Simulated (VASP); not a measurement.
# Mg16Ge7As (a cell with a defect) in VASP: settings compared, part 2 of 2

VASP 6.6.1. The steps go on from the part before.

### Step 3. Electric field gradients, r2SCAN

File POSCAR:

```
Mg16Ge7As
1.0
    0.0000000000      6.3780000000      6.3780000000
    6.3780000000      0.0000000000      6.3780000000
    6.3780000000      6.3780000000      0.0000000000
Mg As Ge
16 1 7
Direct
    0.1280065012      0.1280065012      0.1280065012
    0.1280065012      0.1280065012      0.6159804963
    0.1280065012      0.6159804963      0.1280065012
    0.1278058159      0.6240647280      0.6240647280
    0.6159804963      0.1280065012      0.1280065012
    0.6240647280      0.1278058159      0.6240647280
    0.6240647280      0.6240647280      0.1278058159
    0.6240647280      0.6240647280      0.6240647280
    0.3759352720      0.3759352720      0.3759352720
    0.3759352720      0.3759352720      0.8721941841
    0.3759352720      0.8721941841      0.3759352720
    0.3840195037      0.8719934988      0.8719934988
    0.8721941841      0.3759352720      0.3759352720
    0.8719934988      0.3840195037      0.8719934988
    0.8719934988      0.8719934988      0.3840195037
    0.8719934988      0.8719934988      0.8719934988
    0.0000000000      0.0000000000      0.0000000000
    0.0000000000      0.0000000000      0.5000000000
    0.0000000000      0.5000000000      0.0000000000
    0.0000000000      0.5000000000      0.5000000000
    0.5000000000      0.0000000000      0.0000000000
    0.5000000000      0.0000000000      0.5000000000
    0.5000000000      0.5000000000      0.0000000000
    0.5000000000      0.5000000000      0.5000000000
```

File INCAR.step1:

```
  ALGO = Normal
  EDIFF = 1E-4
  ENCUT = 520
  GGA = PE
  ISMEAR = -1
  LASPH = True
  LCHARG = False
  LREAL = Auto
  LWAVE = True
  NBANDS = 86
  NELECT = 134.0
  NELM = 100
  PREC = Accurate
  SIGMA = 0.01
```

File INCAR.step2:

```
  ALGO = Normal
  EDIFF = 1E-8
  ENCUT = 520
  ISIF = 2
  ISMEAR = -1
  ISTART = 1
  LASPH = True
  LCHARG = False
  LEFG = True
  LMIXTAU = True
  LREAL = Auto
  LWAVE = False
  METAGGA = R2SCAN
  NBANDS = 86
  NELECT = 134.0
  NELM = 100
  PREC = Accurate
  SIGMA = 0.01
```

File KPOINTS:

```
k-points
0
Gamma
  3 3 3
```

Potentials or basis: VASP PAW PBE potentials, release 64 (Mg, As, Ge_d).

Command:

```bash
> cat potpaw_PBE.64/Mg/POTCAR potpaw_PBE.64/As/POTCAR potpaw_PBE.64/Ge_d/POTCAR > POTCAR
> cp INCAR.step1 INCAR
> mpirun -np 1 vasp_std > vasp.out
> cp INCAR.step2 INCAR
> mpirun -np 1 vasp_std > vasp.out
```

OUTCAR:

```text
EDIFF = 1E-8
   ENCUT = 520
   ISIF = 2
   ISMEAR = -1
   ISTART = 1
   LASPH = True
   LREAL = Auto
   METAGGA = R2SCAN
   NELECT = 134.0
   NELM = 100
   PREC = Accurate

 ion  position               nearest neighbor table
   1  0.128  0.128  0.128-  19 2.74  21 2.74  18 2.74  17 2.83  11 3.16  13 3.16  10 3.16  14 3.27
                            15 3.27  12 3.27
   2  0.128  0.128  0.616-  18 2.74  20 2.74  22 2.74  17 2.83  11 3.16  13 3.16   9 3.16  16 3.27
                            14 3.27  12 3.27
   3  0.128  0.616  0.128-  19 2.74  20 2.74  23 2.74  17 2.83  10 3.16  13 3.16   9 3.16  16 3.27
                            15 3.27  12 3.27
   4  0.128  0.624  0.624-  24 2.74  20 2.77  18 2.77  19 2.77  14 3.16  15 3.16  16 3.16   9 3.17
                            11 3.17  10 3.17
   5  0.616  0.128  0.128-  21 2.74  22 2.74  23 2.74  17 2.83  10 3.16  11 3.16   9 3.16  16 3.27
                            15 3.27  14 3.27
   6  0.624  0.128  0.624-  24 2.74  22 2.77  18 2.77  21 2.77  12 3.16  15 3.16  16 3.16   9 3.17
                            10 3.17  13 3.17
   7  0.624  0.624  0.128-  24 2.74  23 2.77  19 2.77  21 2.77  12 3.16  14 3.16  16 3.16   9 3.17
                            11 3.17  13 3.17
   8  0.624  0.624  0.624-  24 2.74  22 2.77  23 2.77  20 2.77  14 3.16  15 3.16  12 3.16  11 3.17
                            10 3.17  13 3.17
   9  0.376  0.376  0.376-  24 2.74  22 2.77  23 2.77  20 2.77   3 3.16   5 3.16   2 3.16   6 3.17
[... 27 lines left out ...]
  23  0.500  0.500  0.000-   3 2.74   5 2.74  12 2.74  14 2.74   7 2.77  10 2.77   9 2.77   8 2.77

[... 601 lines left out ...]
 ion       V_xx      V_yy      V_zz      V_xy      V_xz      V_yz
---------------------------------------------------------------------
   1      -0.000    -0.000    -0.000     4.163     4.163     4.163
   2       0.000     0.000    -0.000     4.163    -4.163    -4.163
   3       0.000    -0.000     0.000    -4.163     4.163    -4.163
   4       0.000    -0.000    -0.000     0.703     0.703    -0.703
   5      -0.000     0.000     0.000    -4.163    -4.163     4.163
   6      -0.000     0.000    -0.000     0.703    -0.703     0.703
[... 16 lines left out ...]
  23       2.119     2.119    -4.239    -7.416    -0.003    -0.003
  24      -0.000    -0.000     0.000    -0.003    -0.003    -0.003
---------------------------------------------------------------------

 Electric field gradients after diagonalization (V/A^2)
 (convention: |V_zz| > |V_xx| > |V_yy|)
----------------------------------------------------------------------
 ion       V_xx      V_yy      V_zz     asymmetry (V_yy - V_xx)/ V_zz
----------------------------------------------------------------------
   1      -4.163    -4.163     8.327       0.000
   2      -4.163    -4.163     8.327       0.000
   3      -4.163    -4.163     8.327       0.000
   4       0.703     0.703    -1.406       0.000
   5      -4.163    -4.163     8.327       0.000
   6       0.703     0.703    -1.406       0.000
[... 16 lines left out ...]
  23      -5.297    -4.239     9.535       0.111
  24       0.003     0.003    -0.006       0.000
----------------------------------------------------------------------

           NMR quadrupolar parameters

 Cq : quadrupolar parameter    Cq=e*Q*V_zz/h
 eta: asymmetry parameters     (V_yy - V_xx)/ V_zz
 Q  : nuclear electric quadrupole moment in mb (millibarn)
----------------------------------------------------------------------
 ion       Cq(MHz)       eta       Q (mb)
----------------------------------------------------------------------
   1       0.020       0.000       1.000
   2       0.020       0.000       1.000
   3       0.020       0.000       1.000
   4      -0.003       0.000       1.000
   5       0.020       0.000       1.000
   6      -0.003       0.000       1.000
[... 16 lines left out ...]
  23       0.023       0.111       1.000
  24      -0.000       0.000       1.000
----------------------------------------------------------------------
```

OSZICAR.step1:

```text
N       E                     dE             d eps       ncg     rms          rms(c)
DAV:   1     0.134061306848E+04    0.13406E+04   -0.56642E+04   878   0.257E+03
DAV:   2     0.191528342552E+03   -0.11491E+04   -0.11005E+04   688   0.779E+02
DAV:   3    -0.530909800640E+02   -0.24462E+03   -0.23580E+03   774   0.201E+02
DAV:   4    -0.743888911005E+02   -0.21298E+02   -0.21086E+02   824   0.641E+01
DAV:   5    -0.750442319383E+02   -0.65534E+00   -0.65415E+00   776   0.121E+01    0.918E+00
DAV:   6    -0.719329843260E+02    0.31112E+01   -0.44246E+00   794   0.513E+00    0.484E+00
DAV:   7    -0.712293906378E+02    0.70359E+00   -0.30878E+00   816   0.469E+00    0.146E+00
DAV:   8    -0.712468250829E+02   -0.17434E-01   -0.36771E-01   810   0.319E+00    0.449E-01
DAV:   9    -0.712402490215E+02    0.65761E-02   -0.57782E-02   832   0.122E+00    0.182E-01
DAV:  10    -0.712396191780E+02    0.62984E-03   -0.47219E-03   756   0.317E-01    0.620E-02
DAV:  11    -0.712397233806E+02   -0.10420E-03   -0.15777E-03   848   0.179E-01    0.370E-02
DAV:  12    -0.712396770559E+02    0.46325E-04   -0.12018E-04   480   0.545E-02
   1 F= -.71239677E+02 E0= -.71238856E+02  d E =-.164256E-02
```

Run time: 15 min. Hardware: 1 thread of Intel Xeon 6975P-C (Granite Rapids), shared host; peak memory 0.87 GiB.

Results:

* Free energy: -191.0941 eV
* Largest force: 0.031 eV/Å
* Band gap on the k mesh: 0.31 eV, direct

Forces in eV/Å, atoms in the order of the input:
```
Mg   0.012  0.012  0.012
Mg  -0.012 -0.012  0.012
Mg  -0.012  0.012 -0.012
Mg  -0.018  0.018  0.018
Mg   0.012 -0.012 -0.012
Mg   0.018 -0.018  0.018
Mg   0.018  0.018 -0.018
Mg  -0.018 -0.018 -0.018
Mg   0.018  0.018  0.018
Mg  -0.018 -0.018  0.018
Mg  -0.018  0.018 -0.018
Mg  -0.012  0.012  0.012
Mg   0.018 -0.018 -0.018
Mg   0.012 -0.012  0.012
Mg   0.012  0.012 -0.012
Mg  -0.012 -0.012 -0.012
As   0.000  0.000  0.000
Ge   0.000  0.000  0.000
Ge   0.000  0.000  0.000
Ge   0.000  0.000  0.000
Ge   0.000  0.000  0.000
Ge   0.000  0.000  0.000
Ge   0.000  0.000  0.000
Ge   0.000  0.000  0.000
```

Levels at points of the mesh, in eV from the valence-band top:
| k point | band 64 | band 65 | band 66 | band 67 | band 68 | band 69 | band 70 | band 71 |
| --- | --- | --- | --- | --- | --- | --- | --- | --- |
| (0.00, 0.00, 0.00) | -0.64 | 0.00 | 0.00 | 0.00 | 0.31 | 0.58 | 0.58 | 1.05 |

Electric field gradients, principal values (V/Å²):
```csv
atom,Vxx,Vyy,Vzz
1 Mg,-4.163,-4.163,8.327
2 Mg,-4.163,-4.163,8.327
3 Mg,-4.163,-4.163,8.327
4 Mg,0.703,0.703,-1.406
5 Mg,-4.163,-4.163,8.327
6 Mg,0.703,0.703,-1.406
7 Mg,0.703,0.703,-1.406
8 Mg,0.703,0.703,-1.406
9 Mg,0.703,0.703,-1.406
10 Mg,0.703,0.703,-1.406
11 Mg,0.703,0.703,-1.406
12 Mg,-4.163,-4.163,8.327
13 Mg,0.703,0.703,-1.406
14 Mg,-4.163,-4.163,8.327
15 Mg,-4.163,-4.163,8.327
16 Mg,-4.163,-4.163,8.327
17 As,-0.001,-0.001,0.001
18 Ge,-4.238,-5.290,9.528
19 Ge,-4.238,-5.290,9.528
20 Ge,-4.239,-5.297,9.535
21 Ge,-4.238,-5.290,9.528
22 Ge,-4.239,-5.297,9.535
23 Ge,-4.239,-5.297,9.535
24 Ge,0.003,0.003,-0.006
```

Caveat: the cell carries a net charge on a neutralising background, which shifts energy and pressure; the cell is charged against a uniform background, so pressure and absolute levels hang on convention; the PAW data sets were made with another functional, which shifts forces and pressure a little.
